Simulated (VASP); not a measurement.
# CuPd (Pm-3m) in VASP: notebook

The runs below take CuPd through single point, with r2SCAN.

Program: VASP 6.6.1. These are calculated values, not measurements. Logs are shortened: lines on timing, memory, paths and dates and some standing lists are left out, and cuts for length are marked.

### Step 1. The cell of the first run

It takes space group Pm-3m (No. 221, cubic). The conventional cell has a = 2.982 Å, b = 2.982 Å, c = 2.982 Å, α = 90.00°, β = 90.00°, γ = 90.00°. Within 3.4 Å of Cu (site symmetry m-3m) lie 8 Pd at 2.58 Å and 6 Cu at 2.98 Å. Within 3.4 Å of Pd (site symmetry m-3m) lie 8 Cu at 2.58 Å and 6 Pd at 2.98 Å.

### Step 2. Single point, r2SCAN

The input, POSCAR:

```
CuPd
1.0
    2.9823074120      0.0000000000      0.0000000000
    0.0000000000      2.9823074120      0.0000000000
    0.0000000000      0.0000000000      2.9823074120
Cu Pd
1 1
Direct
    0.0000000000      0.0000000000      0.0000000000
    0.5000000000      0.5000000000      0.5000000000
```

The input, INCAR.step1:

```
  ALGO = Normal
  EDIFF = 1E-4
  ENCUT = 520
  GGA = PE
  ISMEAR = -1
  LASPH = T
  LCHARG = F
  LREAL = F
  LWAVE = T
  NBANDS = 18
  NELM = 60
  PREC = Accurate
  SIGMA = 0.1
```

The input, INCAR.step2:

```
  ALGO = Normal
  EDIFF = 1E-6
  ENCUT = 520
  ISIF = 2
  ISMEAR = -1
  ISTART = 1
  LASPH = T
  LCHARG = F
  LMIXTAU = T
  LREAL = F
  LWAVE = F
  METAGGA = R2SCAN
  NBANDS = 18
  NELM = 60
  PREC = Accurate
  SIGMA = 0.1
```

The input, KPOINTS:

```
k-points
0
Gamma
  11 11 11
```

Potentials or basis: VASP PAW PBE potentials, release 64 (Cu, Pd).

On the command line:

```
> cat potpaw_PBE.64/Cu/POTCAR potpaw_PBE.64/Pd/POTCAR > POTCAR
> cp INCAR.step1 INCAR
> mpirun -np 1 vasp_std > vasp.out
> cp INCAR.step2 INCAR
> mpirun -np 1 vasp_std > vasp.out
```

OUTCAR:

```text
EDIFF = 1E-6
   ENCUT = 520
   ISIF = 2
   ISMEAR = -1
   ISTART = 1
   LASPH = T
   LREAL = F
   METAGGA = R2SCAN
   NELM = 60
   PREC = Accurate

 ion  position               nearest neighbor table
   1  0.000  0.000  0.000-   2 2.58   2 2.58   2 2.58   2 2.58   2 2.58   2 2.58   2 2.58   2 2.58

   2  0.500  0.500  0.500-   1 2.58   1 2.58   1 2.58   1 2.58   1 2.58   1 2.58   1 2.58   1 2.58

  LATTYP: Found a simple cubic cell.
 ALAT       =     2.9823074120

  Lattice vectors:

 A1 = (   2.9823074120,   0.0000000000,   0.0000000000)
 A2 = (   0.0000000000,   2.9823074120,   0.0000000000)
 A3 = (   0.0000000000,   0.0000000000,   2.9823074120)

Analysis of symmetry for initial positions (statically):
=====================================================================
 Subroutine PRICEL returns:
 Original cell was already a primitive cell.

 Routine SETGRP: Setting up the symmetry group for a
 simple cubic supercell.

 Subroutine GETGRP returns: Found 48 space group operations
 (whereof 48 operations were pure point group operations)
 out of a pool of 48 trial point group operations.

The static configuration has the point symmetry O_h .

Analysis of symmetry for dynamics (positions and initial velocities):
=====================================================================
 Subroutine PRICEL returns:
 Original cell was already a primitive cell.

 Routine SETGRP: Setting up the symmetry group for a
 simple cubic supercell.

 Subroutine GETGRP returns: Found 48 space group operations
 (whereof 48 operations were pure point group operations)
 out of a pool of 48 trial point group operations.

The dynamic configuration has the point symmetry O_h .

 Subroutine INISYM returns: Found 48 space group operations
 (whereof 48 operations are pure point group operations),
 and found     1 'primitive' translations

----------------------------------------------------------------------------------------

                                     Primitive cell

  volume of cell :      26.5251

  direct lattice vectors                    reciprocal lattice vectors
     2.982307412  0.000000000  0.000000000     0.335310839  0.000000000  0.000000000
     0.000000000  2.982307412  0.000000000     0.000000000  0.335310839  0.000000000
     0.000000000  0.000000000  2.982307412     0.000000000  0.000000000  0.335310839

  length of vectors
     2.982307412  2.982307412  2.982307412     0.335310839  0.335310839  0.335310839

  position of ions in fractional coordinates (direct lattice)
     0.000000000  0.000000000  0.000000000
     0.500000000  0.500000000  0.500000000

  ion indices of the primitive-cell ions
   primitive index   ion index
                 1           1
                 2           2

----------------------------------------------------------------------------------------

 KPOINTS: k-points

Automatic generation of k-mesh.
 Grid dimensions read from file:
 generate k-points for:   11   11   11

 Generating k-lattice:

  Cartesian coordinates                     Fractional coordinates (reciprocal lattice)
     0.030482804  0.000000000  0.000000000     0.090909091  0.000000000  0.000000000
     0.000000000  0.030482804  0.000000000     0.000000000  0.090909091  0.000000000
     0.000000000  0.000000000  0.030482804     0.000000000  0.000000000  0.090909091

  Length of vectors
     0.030482804  0.030482804  0.030482804

  Shift w.r.t. Gamma in fractional coordinates (k-lattice)
     0.000000000  0.000000000  0.000000000

 Subroutine IBZKPT returns following result:
 ===========================================

 Found     56 irreducible k-points:

 Following reciprocal coordinates:
            Coordinates               Weight
  0.000000  0.000000  0.000000      1.000000
  0.090909  0.000000  0.000000      6.000000
  0.181818  0.000000  0.000000      6.000000
  0.272727  0.000000  0.000000      6.000000
  0.363636  0.000000  0.000000      6.000000
  0.454545  0.000000  0.000000      6.000000
[... 16 lines left out ...]
  0.181818  0.090909  0.090909     24.000000
  0.272727  0.090909  0.090909     24.000000
 [... further k-points ...]
   k-points           NKPTS =     56   k-points in BZ     NKDIM =     56   number of bands    NBANDS=     18
   number of dos      NEDOS =    301   number of ions     NIONS =      2
   total plane-waves  NPLWV =  13824
   dimension x,y,z NGX =    24 NGY =   24 NGZ =   24
   dimension x,y,z NGXF=    48 NGYF=   48 NGZF=   48
   ions per type =               1   1
   NGX,Y,Z   is equivalent  to a cutoff of  13.38, 13.38, 13.38 a.u.
   NGXF,Y,Z  is equivalent  to a cutoff of  26.76, 26.76, 26.76 a.u.
 SYSTEM =  unknown system
   PREC   = accura    normal or accurate (medium, high low for compatibility)
   ISTART =      1    job   : 0-new  1-cont  2-samecut
   ICHARG =      0    charge: 1-file 2-atom 10-const
   ISPIN  =      1    spin polarized calculation?
   LNONCOLLINEAR =      F non collinear calculations
   LSORBIT =      F    spin-orbit coupling
   LASPH  =      T    aspherical Exc in radial PAW
   ENCUT  =  520.0 eV  38.22 Ry    6.18 a.u.   5.55  5.55  5.55*2*pi/ulx,y,z
   NELM   =     60;   NELMIN=  2; NELMDL=  0     # of ELM steps
   EDIFF  = 0.1E-05   stopping-criterion for ELM
   LREAL  =      F    real-space projection
   EDIFFG = 0.1E-04   stopping-criterion for IOM
   NSW    =      0    number of steps for IOM
   IBRION =     -1    ionic relax: 0-MD 1-quasi-New 2-CG
   NFREE  =      0    steps in history (QN), initial steepest desc. (CG)
   ISIF   =      2    stress and relaxation
   ISYM   =      2    0-nonsym 1-usesym 2-fastsym
   POTIM  = 0.5000    time-step for ionic-motion
   TEBEG  =    0.0;   TEEND  =   0.0 temperature during run
   PSTRESS=    0.0 pullay stress
   NELECT =      21.0000    total number of electrons
   NUPDOWN=      -1.0000    fix difference up-down
   EMIN   =  10.00;   EMAX   =-10.00  energy-range for DOS
   EFERMI =   0.00;   METHOD = LEGACY
   ISMEAR =    -1;   SIGMA  =   0.10  broadening in eV -4-tet -1-fermi 0-gaus
   EFERMI_NEDOS =   21; number of points for ismear=-14 and -15
   IALGO  =     38    algorithm
   IMIX   =      4    mixing-type and parameters
     AMIX     =   0.40;   BMIX     =  1.00
     AMIX_MAG =   1.60;   BMIX_MAG =  1.00
  volume/ion in A,a.u.               =      13.26        89.50
  Fermi-wavevector in a.u.,A,eV,Ry     =   1.514475  2.861943 31.206804  2.293635
  Thomas-Fermi vector in A             =   2.624128
   LORBIT       =      0    0 simple, 1 ext, 2 COOP (PROOUT), +10 PAW based schemes
   METAGGA = R2SCAN    functional components
   LHFCALC =     F    Hartree Fock is set to
   AEXX    =    0.0000 exact exchange contribution
   IVDW    =     0    specifies the selected vdW correction
   LEPSILON=     F    determine dielectric tensor
   LRPA    =     F    only Hartree local field effects (RPA)
 non-spin polarized calculation
  energy-cutoff  :      520.00
  volume of cell :       26.53
 maximum number of plane-waves:       739
 NGX is ok and might be reduce to    24
   NGX = 11   NGY = 11   NGZ = 11

 number of electron      21.0000026 magnetization

 Free energy of the ion-electron system (eV)
  ---------------------------------------------------
  ext. energy  EPLUGINS =         0.00000000
  ---------------------------------------------------
  free energy    TOTEN  =       -34.05502184 eV

  energy without entropy =      -34.01371024  energy(sigma->0) =      -34.03436604

 E-fermi :   8.3203     XC(G=0): -13.9321

 val. band max:        8.2650115783   @ k =   0.4545   0.1818   0.0909
 cond. band min:       8.3705771613   @ k =   0.3636   0.3636   0.0909
 fundamental gap:      0.1055655830
 Fermi energy:         8.3203231878

 k-point     1 :       0.0000    0.0000    0.0000
  band No.  band energies     occupation
      1       0.3299      2.00000
      2       3.5526      2.00000
      3       3.5526      2.00000
      4       5.7447      2.00000
      5       5.7447      2.00000
      6       5.7447      2.00000
[... 10 lines left out ...]
     17      26.1771      0.00000
     18      31.3192      0.00000

 k-point     2 :       0.0909    0.0000    0.0000
  band No.  band energies     occupation
      1       0.4954      2.00000
      2       3.6180      2.00000
      3       3.6374      2.00000
      4       5.7431      2.00000
      5       5.7431      2.00000
      6       5.7874      2.00000
[... 10 lines left out ...]
     17      27.0176      0.00000
     18      31.3218      0.00000

 k-point     3 :       0.1818    0.0000    0.0000
  band No.  band energies     occupation
      1       0.9771      2.00000
      2       3.8089      2.00000
      3       3.8657      2.00000
      4       5.7454      2.00000
      5       5.7454      2.00000
      6       5.9118      2.00000
[... 10 lines left out ...]
     17      29.5622      0.00000
     18      30.4393      0.00000

 k-point     4 :       0.2727    0.0000    0.0000
  band No.  band energies     occupation
      1       1.7257      2.00000
      2       4.1080      2.00000
      3       4.1562      2.00000
      4       5.7713      2.00000
      5       5.7713      2.00000
      6       6.1063      2.00000
[... 10 lines left out ...]
     17      29.9393      0.00000
     18      30.0070      0.00000

 k-point     5 :       0.3636    0.0000    0.0000
  band No.  band energies     occupation
      1       2.6348      2.00000
      2       4.3645      2.00000
      3       4.4798      2.00000
      4       5.8458      2.00000
      5       5.8458      2.00000
      6       6.1237      2.00000
[... 10 lines left out ...]
     17      28.1198      0.00000
     18      28.1198      0.00000

 k-point     6 :       0.4545    0.0000    0.0000
  band No.  band energies     occupation
      1       3.4603      2.00000
      2       4.3223      2.00000
      3       4.8290      2.00000
      4       5.7705      2.00000
      5       5.9816      2.00000
      6       5.9816      2.00000
[... 307 lines left out ...]
 k-point    21 :       0.4545    0.4545    0.0000
  band No.  band energies     occupation
      1       2.9318      2.00000
      2       3.7812      2.00000
      3       4.7680      2.00000
      4       4.7985      2.00000
      5       6.8202      2.00000
      6       6.8611      2.00000
[... 10 lines left out ...]
     17      25.7729      0.00000
     18      29.7741      0.00000

 k-point    22 :       0.0909    0.0909    0.0909
  band No.  band energies     occupation
      1       0.8186      2.00000
      2       3.7751      2.00000
      3       3.7751      2.00000
      4       5.6511      2.00000
      5       5.6511      2.00000
      6       6.0338      2.00000
[... 10 lines left out ...]
     17      27.9109      0.00000
     18      30.5149      0.00000

 k-point    23 :       0.1818    0.0909    0.0909
  band No.  band energies     occupation
      1       1.2826      2.00000
      2       3.9481      2.00000
      3       4.0070      2.00000
      4       5.5604      2.00000
      5       5.6220      2.00000
      6       6.2525      2.00000
[... 10 lines left out ...]
     17      29.4268      0.00000
     18      29.5784      0.00000

 k-point    24 :       0.2727    0.0909    0.0909
  band No.  band energies     occupation
      1       1.9935      2.00000
      2       4.2169      2.00000
      3       4.2846      2.00000
      4       5.5376      2.00000
      5       5.5807      2.00000
      6       6.4350      2.00000
[... 10 lines left out ...]
     17      27.8163      0.00000
     18      28.4784      0.00000

 [... further k-points ...]
[... 5 lines left out ...]
  --------------------------------------------------------------------------------------
  -------------------------------------------------------------------------------------
  Total        0.0664153      0.0664153      0.0664153      0.0000000      0.0000000     -0.0000000
  in kB        4.0116381      4.0116381      4.0116381      0.0000000      0.0000000     -0.0000000
  external PRESSURE =       4.0116381 kB  Pullay stress =       0.0000000 kB

 VOLUME and BASIS-vectors are now :
 -----------------------------------------------------------------------------
  energy-cutoff  :      520.00
  volume of cell :       26.53
      direct lattice vectors                 reciprocal lattice vectors
     2.982307412  0.000000000  0.000000000     0.335310839  0.000000000  0.000000000
     0.000000000  2.982307412  0.000000000     0.000000000  0.335310839  0.000000000
     0.000000000  0.000000000  2.982307412     0.000000000  0.000000000  0.335310839

 POSITION                                       TOTAL-FORCE (eV/Angst)
 -----------------------------------------------------------------------------------
      0.00000      0.00000      0.00000         0.000000      0.000000      0.000000
      1.49115      1.49115      1.49115         0.000000      0.000000      0.000000
 -----------------------------------------------------------------------------------
    total drift:                                0.000000      0.000000     -0.000000

  FREE ENERGIE OF THE ION-ELECTRON SYSTEM (eV)
  ---------------------------------------------------
  free  energy   TOTEN  =       -34.0550218384 eV

  energy  without entropy=      -34.0137102405  energy(sigma->0) =      -34.03436604
```

Run time: 2.4 min. Hardware: 1 thread of Intel Xeon 8259CL, shared host; peak memory 0.16 GiB.

Results:

- Free energy: -34.0550 eV
- Pressure: 0.4 GPa
- Band gap on the k mesh: zero (an odd number of electrons rules out a gap without spin polarisation)

Caveat: the PAW data sets were made with another functional, which shifts forces and pressure a little.

### Step 3. Single point, r2SCAN

The input, POSCAR:

```
CuPd
1.0
    2.9823074100      0.0000000000      0.0000000000
    0.0000000000      2.9823074100      0.0000000000
    0.0000000000      0.0000000000      2.9823074100
Cu Pd
1 1
Direct
    0.0000000000      0.0000000000      0.0000000000
    0.5000000000      0.5000000000      0.5000000000
```

The input, INCAR.step1:

```
PREC     = Accurate       # precision mode
ENCUT    = 520            # plane-wave cutoff, eV
ISMEAR   = -1             # smearing method
SIGMA    = 0.1            # smearing width, eV
LREAL    = False          # projectors in reciprocal space
LASPH    = True           # aspherical terms in the spheres
NELM     = 80             # most SCF steps
NBANDS   = 18             # bands
GGA      = PE             # functional
ALGO     = Normal         # electronic algorithm
EDIFF    = 1E-4           # SCF threshold, eV
LWAVE    = True           # write WAVECAR
LCHARG   = False          # write CHGCAR
```

The input, INCAR.step2:

```
PREC     = Accurate       # precision mode
ENCUT    = 520            # plane-wave cutoff, eV
EDIFF    = 1E-6           # SCF threshold, eV
ISMEAR   = -1             # smearing method
SIGMA    = 0.1            # smearing width, eV
LREAL    = False          # projectors in reciprocal space
LASPH    = True           # aspherical terms in the spheres
NELM     = 80             # most SCF steps
ALGO     = Normal         # electronic algorithm
ISIF     = 2              # what is computed and relaxed
LWAVE    = False          # write WAVECAR
LCHARG   = False          # write CHGCAR
METAGGA  = R2SCAN         # meta-GGA
LMIXTAU  = True         
NBANDS   = 18             # bands
ISTART   = 1
```

The input, KPOINTS:

```
regular mesh
0
Gamma
  11 11 11
```

Potentials or basis: VASP PAW PBE potentials, release 64 (Cu, Pd).

On the command line:

```
> cat potpaw_PBE.64/Cu/POTCAR potpaw_PBE.64/Pd/POTCAR > POTCAR
> cp INCAR.step1 INCAR
> mpirun -np 1 vasp_std > vasp.out
> cp INCAR.step2 INCAR
> mpirun -np 1 vasp_std > vasp.out
```

It took 2.4 min on 1 thread of Intel Xeon 8259CL, shared host; peak memory 0.16 GiB.

Results (log left out):

```
Free energy            : -34.0550 eV
Pressure               : 0.4 GPa
Band gap on the k mesh : zero (an odd number of electrons rules out a gap without spin polarisation)
```

Levels at points of the mesh, in eV from the Fermi level:
```csv
k point,band 9,band 10,band 11,band 12,band 13,band 14
"(0.00, 0.00, 0.00)",-0.22,-0.22,-0.22,9.46,9.46,9.46
```

Caveat: the PAW data sets were made with another functional, which shifts forces and pressure a little.

[end of part 1 of 2]
